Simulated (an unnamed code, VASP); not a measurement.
**SnBr2: VASP beside the unnamed code**

Aim: how closely do two programs agree when they are given the same cell, functional and k mesh? The cell is taken from a series of VASP runs on this material, whose earlier steps may have relaxed, scaled or displaced it; both programs get it as it stands.

Method: plane waves, with VASP 6.6.1 beside it; band structure at PBEsol, spin-orbit coupling and single point at PBEsol, spin-orbit coupling, in the unnamed code.

## Step 1: Set-up

Symmetry: P-3m1, No. 164, trigonal system. Conventional cell: a = 4.330 Å, b = 4.330 Å, c = 6.560 Å, α = 90.00°, β = 90.00°, γ = 120.00°. Nearest to Sn lie 6 Br at 2.99 Å. Nearest to Br lie 3 Sn at 2.99 Å. Farther neighbours and most contacts between anions are not listed.

## Step 2: unnamed code: band structure, PBEsol, spin-orbit coupling

The unnamed code runs on its fully relativistic PAW (standard-fr) files.

The same path points are solved in both programs, so levels can be compared one by one.

input.yaml

```yaml
crystal:
  lattice:
    - [4.329809804, 0.0, 0.0]
    - [-2.164904902, 3.749725283, 0.0]
    - [0.0, 0.0, 6.559905]
  atoms:
    - { symbol: Sn, position: [0.0, 0.0, 0.5] }
    - { symbol: Br, position: [0.666666667, 0.333333333, 0.250509944] }
    - { symbol: Br, position: [0.333333333, 0.666666667, 0.749490056] }
hamiltonian:
  xc: pbesol
  pseudopotentials: { kind: paw_fr }
magnetization:
  noncollinear: true
  spin_orbit: true
kpoints:
  mp_grid: { grid: [8, 8, 4] }
  band_path:
    path:
      - [0.0, 0.0, 0.0]
      - [0.13333, 0.0, 0.0]
      - [0.3, 0.0, 0.0]
      - [0.46667, 0.0, 0.0]
      - [0.46667, 0.06667, 0.0]
      - [0.41111, 0.17778, 0.0]
      - [0.35556, 0.28889, 0.0]
      - [0.28889, 0.28889, 0.0]
      - [0.17778, 0.17778, 0.0]
      - [0.06667, 0.06667, 0.0]
      - [0.0, 0.0, 0.03333]
      - [0.0, 0.0, 0.2]
      - [0.0, 0.0, 0.36667]
      - [0.0, 0.0, 0.5]
      - [0.16667, 0.0, 0.5]
      - [0.3, 0.0, 0.5]
      - [0.46667, 0.0, 0.5]
      - [0.46667, 0.06667, 0.5]
      - [0.41111, 0.17778, 0.5]
      - [0.35556, 0.28889, 0.5]
      - [0.33333, 0.33333, 0.5]
      - [0.28889, 0.28889, 0.5]
      - [0.17778, 0.17778, 0.5]
      - [0.06667, 0.06667, 0.5]
      - [0.5, 0.0, 0.46667]
      - [0.5, 0.0, 0.3]
      - [0.5, 0.0, 0.13333]
      - [0.33333, 0.33333, 0.0]
      - [0.33333, 0.33333, 0.16667]
      - [0.33333, 0.33333, 0.33333]
      - [0.33333, 0.33333, 0.5]
    npoints: 1
scf:
  occupations: { method: gaussian, width: 0.02 }
  n_extra_bands: 14
output:
  forces: true
  stress: true
  eigenvalues: true
  write_density: true
  write_potential: true
  elf: true
  volumetric_format: npy
```

On the command line:

```sh
$ dft run input.yaml --threads 2 --pin off --max-ram 4608MiB --backend cpu --events-out ev --progress --plain --runs-dir out
```

Numbers of over 12 decimals in the logs are rounded to 6 here.

What it wrote:

```text
scf.n_extra_bands = 14 over 28 filled bands (N_el = 28.0): the run solves 42 bands
Engine: dft, aarch64-unknown-linux-gnu
Pseudopotentials: kind: paw_fr
Pseudopotential: Sn, paw_fr, valence charge 14, recommended cutoff 420 eV (normal), Sn.paw#standard-fr
Pseudopotential: Br, paw_fr, valence charge 7, recommended cutoff 420 eV (normal), Br.paw#standard-fr
Functional definition: PBEsol
  exchange = pbesol_x
  correlation = pbesol_c
non-collinear run that drives no moment, with spin-orbit: no starting moment large enough to seed its density (crystal.atoms[].spin), no starting occupations that ask for one, no magnetisation constraint and no magnetic field, so the semilocal B_xc is pinned to zero
Crystal: 3 atoms, lattice volume = 106.504 Å³
Basis set: ecut = 420 eV, 2055 PW (Γ), exchange–correlation on 60×60×90 points (8 copies of the dense FFT grid, shifted against one another)
Bands: 42, of which v1, the nominal top of the filled ones, is band 28 counted from 1 (27 counted from 0)
Symmetry: 12 space group operations + 12 with time reversal
Magnetic group: BNS 164.86 (UNI 1316), of the structure as read, at distance tolerance 4.7e-5 Å
k-points: 35 of 256
Projection manifold: j_resolved (fully-relativistic pseudo-atomic orbitals)
Non-local potential: Sn, projectors of the file, l = 0: 2, l = 1: 4, l = 2: 4, l = 3: 4
Non-local potential: Br, projectors of the file, l = 0: 2, l = 1: 4, l = 2: 4
PAW form: soft (Blöchl's): semilocal exchange-correlation on the pseudo side does not see the compensation charge
PAW frozen core: Sn, regenerated for the run's functional, and the local potential with it (the file was generated under x = pbe(κ = 0.804, μ = 0.219515), c = pbe(β = 0.066725))
PAW frozen core: Br, regenerated for the run's functional, and the local potential with it (the file was generated under x = pbe(κ = 0.804, μ = 0.219515), c = pbe(β = 0.066725))
PAW one-centre angular grid: Sn, 590 points (default); XC on 64 Gauss nodes
PAW one-centre angular grid: Br, 110 points (default); XC on 64 Gauss nodes
Initial density: superposition of atomic densities (chi_scale 0.1, normalization cell, long waves kept (reshape's long-wave potential 0.15 eV rms))
Initial wavefunctions: pseudopotential atomic-orbital guess
Functional: x = pbesol(κ = 0.804, μ = 0.123457), c = pbesol(β = 0.046)
SCF iter   1: F=—  HF=-11428.186717 eV  |F-HF|=—  |Δ(HF+E_count)|=         —  Δρ=2.33e-2  dr2=1.62e0  dr2_m=0.00e0 (ungated)  ethr=3.10e-3  |M|=0.00e0 ∫|m|=0.00e0 μB  |m|>n=0.0e0 m-floor=0.0e0 τ_xc=0.0e0  β_m=0.30  ⟨swp⟩=9.7  Hψ=4212  notcnv=0  defer=64
preconditioner: auto → Resta (q_TF=auto, 2.184 Å⁻¹)  ε∞=2.9  [insulator: Δε(μ)=1.359 eV  Ē_g=11.089 eV  σ=0.020 eV  W_gap=1.00  n_scr=22 (ndim 8)  ℏωp=15.3 eV  f_vac=0.074  D(μ)=0.00/eV (n_scr^D=0)  ε∞_Penn≈2.9]
spin=Noncollinear: Resta preconditioning applied to the charge; magnetization (m_x, m_y, m_z) channels mix plain (no charge-response kernel on spin).
SCF iter   2: F=—  HF=-11427.820029 eV  |F-HF|=—  |Δ(HF+E_count)|=   3.67e-1  Δρ=1.31e-2  dr2=4.43e-1  dr2_m=0.00e0 (ungated)  ethr=3.10e-3  |M|=0.00e0 ∫|m|=0.00e0 μB  |m|>n=0.0e0 m-floor=0.0e0 τ_xc=0.0e0  β_m=0.45  ⟨swp⟩=2.7  Hψ=1248  notcnv=0  defer=266
SCF iter   3: F=—  HF=-11427.698548 eV  |F-HF|=—  |Δ(HF+E_count)|=   1.21e-1  Δρ=4.11e-3  dr2=2.00e-2  dr2_m=0.00e0 (ungated)  ethr=1.58e-3  |M|=0.00e0 ∫|m|=0.00e0 μB  |m|>n=0.0e0 m-floor=0.0e0 τ_xc=0.0e0  β_m=0.70  ⟨swp⟩=3.5  Hψ=1270  notcnv=0  defer=266
SCF iter   4: F=—  HF=-11427.696871 eV  |F-HF|=—  |Δ(HF+E_count)|=   1.68e-3  Δρ=6.66e-4  dr2=7.72e-4  dr2_m=0.00e0 (ungated)  ethr=7.13e-5  |M|=0.00e0 ∫|m|=0.00e0 μB  |m|>n=0.0e0 m-floor=0.0e0 τ_xc=0.0e0  β_m=0.73  ⟨swp⟩=2.5  Hψ=1324  notcnv=0  defer=266
SCF iter   5: F=—  HF=-11427.697307 eV  |F-HF|=—  |Δ(HF+E_count)|=   4.36e-4  Δρ=2.21e-4  dr2=6.65e-5  dr2_m=0.00e0 (ungated)  ethr=2.76e-6  |M|=0.00e0 ∫|m|=0.00e0 μB  |m|>n=0.0e0 m-floor=0.0e0 τ_xc=0.0e0  β_m=0.86  ⟨swp⟩=2.5  Hψ=1001  notcnv=0  defer=266
SCF iter   6: F=—  HF=-11427.697507 eV  |F-HF|=—  |Δ(HF+E_count)|=   2.00e-4  Δρ=3.61e-5  dr2=2.01e-6  dr2_m=0.00e0 (ungated)  ethr=2.38e-7  |M|=0.00e0 ∫|m|=0.00e0 μB  |m|>n=0.0e0 m-floor=0.0e0 τ_xc=0.0e0  β_m=0.93  ⟨swp⟩=2.0  Hψ=906  notcnv=0  defer=266
SCF iter   7: F=—  HF=-11427.697516 eV  |F-HF|=—  |Δ(HF+E_count)|=   9.72e-6  Δρ=9.83e-6  dr2=1.96e-7  dr2_m=0.00e0 (ungated)  ethr=7.16e-9  |M|=0.00e0 ∫|m|=0.00e0 μB  |m|>n=0.0e0 m-floor=0.0e0 τ_xc=0.0e0  β_m=0.97  ⟨swp⟩=2.0  Hψ=917  notcnv=0  defer=266
SCF iter   8: F=-11427.697517 eV  HF=-11427.697517 eV  |F-HF|=3.83e-8  |Δ(HF+E_count)|=   7.57e-7  Δρ=3.30e-6  dr2=1.45e-8  dr2_m=0.00e0 (ungated)  ethr=3.57e-10  |M|=0.00e0 ∫|m|=0.00e0 μB  |m|>n=0.0e0 m-floor=0.0e0 τ_xc=0.0e0  ⟨swp⟩=19.4  Hψ=6453  notcnv=0
SCF 1 converged in 8 iterations: F = -11427.697517 eV  dr2 = 1.45e-8
  greatest PAW one-centre occupation: 0.993 electrons in one spin orbital (limit 2), on the Sn atom at site 0 (counted from 0), in its partial waves of l = 2
NSCF: frozen V_eff on 31 k-points
SCF converged after 8 iterations
Magnetization: |M| = 0.0000 μB,  M = (+0.0000, +0.0000, +0.0000) μB
Absolute magnetization: 0.0000 μB (∫|m|)
  site 0: m = (+0.0000, +0.0000, +0.0000) μB, |m| = 0.0000 μB  (R = 1.23 Å)
  site 1: m = (+0.0000, +0.0000, +0.0000) μB, |m| = 0.0000 μB  (R = 1.23 Å)
  site 2: m = (+0.0000, +0.0000, +0.0000) μB, |m| = 0.0000 μB  (R = 1.23 Å)
Free energy (F): -11427.697517 eV
Harris-Foulkes:  -11427.697517 eV  (|F-HF|=3.83e-8)
Internal energy: -11427.697517 eV  (E = F + TS)
E sigma→0 (E₀):  -11427.697517 eV
Fermi energy:    4.003913 eV
--- Per-component energies (eV) ---
  E_band       = -212.617345
  E_kinetic    = 450.358535
  E_local      = -1982.657202  (includes V_loc(G=0)·N_el)
  E_nonlocal   = 109.848923
  E_hartree    = 941.418892
  E_xc         = -902.501701
  E_vxc        = -303.994554  (∫ρ·V_xc dr)
  E_paw        = -8468.192981  (= ΣΔE_a)
  E_vpaw       = -369.008250  (= ΣTr[D̂ρ^β])
  E_aug_tail   = -0.000001  (compensation charges beyond the density's cutoff)
  E_ewald      = -1576.445110
  E_core_change = 0.473128  (= ΣΔE_core)
  E_smearing   = -0.000000  (= −TS)
  E_closure    = 0.000000  (closes the sum)
  Σ components = -11427.697517   (vs F -11427.697517, Δ=0.00e0)
--- Forces (eV/Å), atoms counted from 1 ---
  atom   1  Sn     0.00000000    -0.00000000     0.00000000
  atom   2  Br     0.00000000     0.00000000     0.00086667
  atom   3  Br     0.00000000    -0.00000000    -0.00086667
  max |Σ_I F_I| component: 1.23e-31 eV/Å
--- Stress (GPa, compression-positive) ---
       -0.380333       0.000000       0.000000
       -0.000000      -0.380333       0.000000
        0.000000       0.000000      -0.085780
  P = ⅓ Tr σ = -0.2821 GPa (-2.821 kbar)
--- Band table (eV; the first three rows and the last of 35) ---
  k-point 0: bands = [... 24 lower, 1.8549, 1.8549, 2.0366, 2.0366, 5.1051, 5.1051, 6.4625, 6.4625, ... 10 higher]
  k-point 1: bands = [... 24 lower, 1.5690, 1.5690, 2.5978, 2.5978, 5.0045, 5.0045, 6.4010, 6.4010, ... 10 higher]
  k-point 2: bands = [... 24 lower, 1.6033, 1.6033, 2.9003, 2.9003, 4.8906, 4.8906, 6.3415, 6.3415, ... 10 higher]
  k-point 34: bands = [... 24 lower, 1.6405, 1.6405, 3.1168, 3.1168, 6.5554, 6.5554, 6.8719, 6.8719, ... 10 higher]
```

It took 51 s on 2 threads of Arm Neoverse N1, shared host; peak memory 0.62 GiB.

## Step 3: VASP: band structure, PBEsol, spin-orbit coupling

The same cell, functional, mesh and smearing now go to VASP, with its own data sets and cutoff.

Lines of VASP's logs that name or quote its potential files are left out.

INCAR

```
SYSTEM = SnBr2
PREC = Accurate
ENCUT = 400
EDIFF = 1E-06
NELM = 100
ISMEAR = 0
SIGMA = 0.02
LREAL = .FALSE.
ALGO = Normal
GGA = PS
LNONCOLLINEAR = .TRUE.
MAGMOM = 0 0 0 0 0 0 0 0 0
NBANDS = 40
GGA_COMPAT = .FALSE.
LASPH = .TRUE.
LSORBIT = .TRUE.
LORBIT = 11
LWAVE = .FALSE.
LCHARG = .FALSE.
KPAR = 4
ISIF = 2
```

POSCAR

```
SnBr2
1.0
    4.3298098040      0.0000000000      0.0000000000
   -2.1649049020      3.7497252830      0.0000000000
    0.0000000000      0.0000000000      6.5599050000
Sn Br
1 2
Direct
    0.0000000000      0.0000000000      0.5000000000
    0.6666666670      0.3333333330      0.2505099440
    0.3333333330      0.6666666670      0.7494900560
```

KPOINTS

```
Automatic mesh
0
Gamma
8 8 4
0 0 0
```

KPOINTS_OPT

```
Line mode
16
Line-mode
Reciprocal
  0.00000000   0.00000000   0.00000000 GAMMA
  0.50000000   0.00000000   0.00000000 M

  0.50000000   0.00000000   0.00000000 M
  0.33333333   0.33333333   0.00000000 K

  0.33333333   0.33333333   0.00000000 K
  0.00000000   0.00000000   0.00000000 GAMMA

  0.00000000   0.00000000   0.00000000 GAMMA
  0.00000000   0.00000000   0.50000000 A

  0.00000000   0.00000000   0.50000000 A
  0.50000000   0.00000000   0.50000000 L

  0.50000000   0.00000000   0.50000000 L
  0.33333333   0.33333333   0.50000000 H

  0.33333333   0.33333333   0.50000000 H
  0.00000000   0.00000000   0.50000000 A

  0.50000000   0.00000000   0.50000000 L
  0.50000000   0.00000000   0.00000000 M

  0.33333333   0.33333333   0.00000000 K
  0.33333333   0.33333333   0.50000000 H
```

PAW data sets: Sn_d and Br (PBE family, release 64).

On the command line:

```sh
$ mpirun -np 4 vasp_ncl
```

What it wrote:

```text
[banner, memory and clock lines left out]
running    4 mpi-ranks, on    1 nodes
 distrk:  each k-point on    1 cores,    4 groups
 distr:  one band on    1 cores,    1 groups

 POSCAR found type information on POSCAR SnBr
 POSCAR found :  2 types and       3 ions
|                                                                             |
|               ----> ADVICE to this user running VASP <----                  |
|                                                                             |
|     You enforced a specific xc type in the INCAR file but a different       |
|     [... a line on the potential file left out ...]
|     I HOPE YOU KNOW WHAT YOU ARE DOING!                                     |
|                                                                             |

 LDA part: xc-table for (Slater+PW92), standard interpolation
 POSCAR, INCAR and KPOINTS ok, starting setup
 FFT: planning ... GRIDC
 FFT: planning ... GRID_SOFT
 FFT: planning ... GRID
 WAVECAR not read
 entering main loop
       N       E                     dE             d eps       ncg     rms          rms(c)
DAV:   1     0.250266676790E+03    0.25027E+03   -0.10845E+04  2888   0.126E+03
DAV:   2     0.281660601229E+02   -0.22210E+03   -0.21188E+03  3040   0.353E+02
DAV:   3    -0.871279537595E+01   -0.36879E+02   -0.36107E+02  3360   0.143E+02
DAV:   4    -0.104610967951E+02   -0.17483E+01   -0.17403E+01  3312   0.367E+01
DAV:   5    -0.105045942758E+02   -0.43497E-01   -0.43489E-01  3624   0.583E+00    0.475E+00
DAV:   6    -0.102460437058E+02    0.25855E+00   -0.33648E-01  3864   0.492E+00    0.270E+00
DAV:   7    -0.102376998446E+02    0.83439E-02   -0.13210E-01  3664   0.208E+00    0.116E+00
DAV:   8    -0.102388385854E+02   -0.11387E-02   -0.94443E-03  3264   0.780E-01    0.569E-01
DAV:   9    -0.102396688363E+02   -0.83025E-03   -0.20750E-03  3288   0.425E-01    0.111E-01
DAV:  10    -0.102398006747E+02   -0.13184E-03   -0.32204E-04  3448   0.178E-01    0.447E-02
DAV:  11    -0.102398643898E+02   -0.63715E-04   -0.10312E-04  3312   0.647E-02    0.163E-02
DAV:  12    -0.102398668635E+02   -0.24737E-05   -0.69272E-06  3432   0.169E-02    0.644E-03
DAV:  13    -0.102398675175E+02   -0.65403E-06   -0.55875E-07  2232   0.574E-03
   1 F= -.10239868E+02 E0= -.10239868E+02  d E =-.326250E-19  mag=    -0.0000    -0.0000    -0.0000
 Start KPOINTS_OPT (optional k-point list driver)
k-point batch [1-35\144]
       N       E                     dE             ncg
DAV:   1    -0.309392118977E+03   -0.18727E+05     2928
DAV:   2    -0.801327019506E+04   -0.77039E+04     3008
DAV:   3    -0.926849062181E+04   -0.12552E+04     3440
DAV:   4    -0.932641169010E+04   -0.57921E+02     3320
DAV:   5    -0.932778405530E+04   -0.13724E+01     3456
DAV:   6    -0.932782473575E+04   -0.40680E-01     3720
DAV:   7    -0.932782615227E+04   -0.14165E-02     3752
DAV:   8    -0.932782618562E+04   -0.33346E-04     3448
DAV:   9    -0.932782618622E+04   -0.60368E-06     1952
[...]
k-point batch [141-144\144]
       N       E                     dE             ncg
DAV:   1     0.206634678053E+05   -0.30803E+04      344
DAV:   2     0.198015206144E+05   -0.86195E+03      336
DAV:   3     0.196641093411E+05   -0.13741E+03      392
DAV:   4     0.196582304719E+05   -0.58789E+01      400
DAV:   5     0.196580991497E+05   -0.13132E+00      408
DAV:   6     0.196580957531E+05   -0.33966E-02      416
DAV:   7     0.196580956347E+05   -0.11837E-03      400
DAV:   8     0.196580956288E+05   -0.59056E-05      424
DAV:   9     0.196580956288E+05   -0.41669E-07      224
```

From OUTCAR (step 3):

```text
ion  position               nearest neighbor table
   1  0.000  0.000  0.500-   2 2.99   3 2.99   3 2.99   2 2.99   2 2.99   3 2.99
   2  0.667  0.333  0.251-   1 2.99   1 2.99   1 2.99
   3  0.333  0.667  0.749-   1 2.99   1 2.99   1 2.99

  LATTYP: Found a hexagonal cell.
 ALAT       =     4.3298098040
 C/A-ratio  =     1.5150561565

 Subroutine GETGRP returns: Found 12 space group operations
 (whereof 12 operations were pure point group operations)

The static configuration has the point symmetry D_3d.

 Found     35 irreducible k-points:

   k-points           NKPTS =     35   k-points in BZ     NKDIM =     35   number of bands    NBANDS=     40

   dimension x,y,z NGX =    28 NGY =   28 NGZ =   48
   dimension x,y,z NGXF=    56 NGYF=   56 NGZF=   96

   ENCUT  =  400.0 eV  29.40 Ry    5.42 a.u.   7.06  7.06 10.70*2*pi/ulx,y,z

   NELECT =      28.0000    total number of electrons

 k-points in reciprocal lattice and weights: Automatic mesh
   0.00000000  0.00000000  0.00000000       0.004
   0.12500000  0.00000000  0.00000000       0.023
   0.25000000  0.00000000  0.00000000       0.023
   0.37500000  0.00000000  0.00000000       0.023
   0.50000000  0.00000000  0.00000000       0.012
   0.12500000  0.12500000  0.00000000       0.023
   0.25000000  0.12500000  0.00000000       0.047
   0.37500000  0.12500000  0.00000000       0.047
   0.25000000  0.25000000  0.00000000       0.023
[...]
0.25000000  0.25000000  0.50000000       0.023
   0.37500000  0.25000000  0.50000000       0.023

 average (electrostatic) potential at core
       1-104.8881       2 -63.6638       3 -63.6638

 E-fermi :   1.3252

 k-point     1 :       0.0000    0.0000    0.0000
  band No.  band energies     occupation
    ...
     24      -0.4066      1.00000
     25      -0.0591      1.00000
     26      -0.0591      1.00000
     27       0.1219      1.00000
     28       0.1219      1.00000
     29       3.1962      0.00000
     30       3.1962      0.00000
     31       4.5577      0.00000
     32       4.5577      0.00000
     33       4.9485      0.00000
    ...

 k-point     2 :       0.1250    0.0000    0.0000
  band No.  band energies     occupation
    ...
     24      -0.4402      1.00000
     25      -0.0808      1.00000
     26      -0.0808      1.00000
     27       0.6739      1.00000
     28       0.6739      1.00000
     29       3.5649      0.00000
     30       3.5649      0.00000
     31       4.4179      0.00000
     32       4.4179      0.00000
     33       4.9337      0.00000
    ...

 k-point     3 :       0.2500    0.0000    0.0000
  band No.  band energies     occupation
    ...
     24      -0.4707      1.00000
     25      -0.1586      1.00000
     26      -0.1586      1.00000
     27       1.0072      1.00000
     28       1.0072      1.00000
     29       3.8106      0.00000
     30       3.8106      0.00000
     31       4.8082      0.00000
     32       4.8082      0.00000
     33       5.1645      0.00000
    ...

  Total       -0.2660228     -0.2660228     -0.0739967      0.0000000      0.0000000      0.0000000
  in kB       -4.0018756     -4.0018756     -1.1131594      0.0000000      0.0000000      0.0000000
  external PRESSURE =      -3.0389702 kB  Pullay stress =       0.0000000 kB

  energy-cutoff  :      400.00
  volume of cell :      106.50
      direct lattice vectors                 reciprocal lattice vectors
     4.329809804  0.000000000  0.000000000     0.230957027  0.133343102  0.000000000
    -2.164904902  3.749725283  0.000000000     0.000000000  0.266686204  0.000000000
     0.000000000  0.000000000  6.559905000     0.000000000  0.000000000  0.152441232

 POSITION                                       TOTAL-FORCE (eV/Angst)
 -----------------------------------------------------------------------------------
      0.00000      0.00000      3.27995         0.000000      0.000000      0.000000
      2.16490      1.24991      1.64332         0.000000      0.000000     -0.005051
     -0.00000      2.49982      4.91658        -0.000000      0.000000      0.005051
 -----------------------------------------------------------------------------------
    total drift:                               -0.000000      0.000000      0.000000

  FREE ENERGIE OF THE ION-ELECTRON SYSTEM (eV)
  ---------------------------------------------------
  free  energy   TOTEN  =       -10.2398675175 eV

  energy  without entropy=      -10.2398675175  energy(sigma->0) =      -10.23986752

 Spin-Orbit-Coupling matrix elements
 Ion:    1  E_soc:     -0.0733052
 Ion:    2  E_soc:     -0.0575149
 Ion:    3  E_soc:     -0.0575149

 total charge
# of ion       s       p       d       tot
------------------------------------------
    1        1.460   0.530   9.991  11.981
    2        1.611   3.191   0.013   4.814
    3        1.611   3.191   0.013   4.814
--------------------------------------------------
tot          4.682   6.911  10.016  21.610

 magnetization (x)
# of ion       s       p       d       tot
------------------------------------------
    1       -0.000   0.000   0.000  -0.000
    2       -0.000   0.000   0.000   0.000
    3       -0.000   0.000   0.000  -0.000
--------------------------------------------------
tot         -0.000   0.000   0.000   0.000

 magnetization (y)
# of ion       s       p       d       tot
------------------------------------------
    1        0.000   0.000   0.000   0.000
    2       -0.000   0.000   0.000  -0.000
    3       -0.000   0.000   0.000  -0.000
--------------------------------------------------
tot         -0.000   0.000   0.000  -0.000

 magnetization (z)
# of ion       s       p       d       tot
------------------------------------------
    1       -0.000   0.000  -0.000  -0.000
    2        0.000   0.000   0.000   0.000
    3        0.000   0.000   0.000   0.000
--------------------------------------------------
tot         -0.000   0.000  -0.000  -0.000

[... 3 further parts left out ...]
```

The run ends at a pressure of -0.30 GPa, with forces up to 0.0051 eV/Å.

(Continued in part 2 of 2.)

[Lines on the potential files, build, host, timing and source positions are cut from VASP's logs without a mark.]

[Logs are printed without paths, hosts, clocks, repeated set-up lines and the standing remarks that a program may print on its own settings, such as how far it seeks lower states.]

[Hosts, paths, dates, database ids (printed as entryN), source tags and the programs' standing remarks are cut or masked in the printed files.]
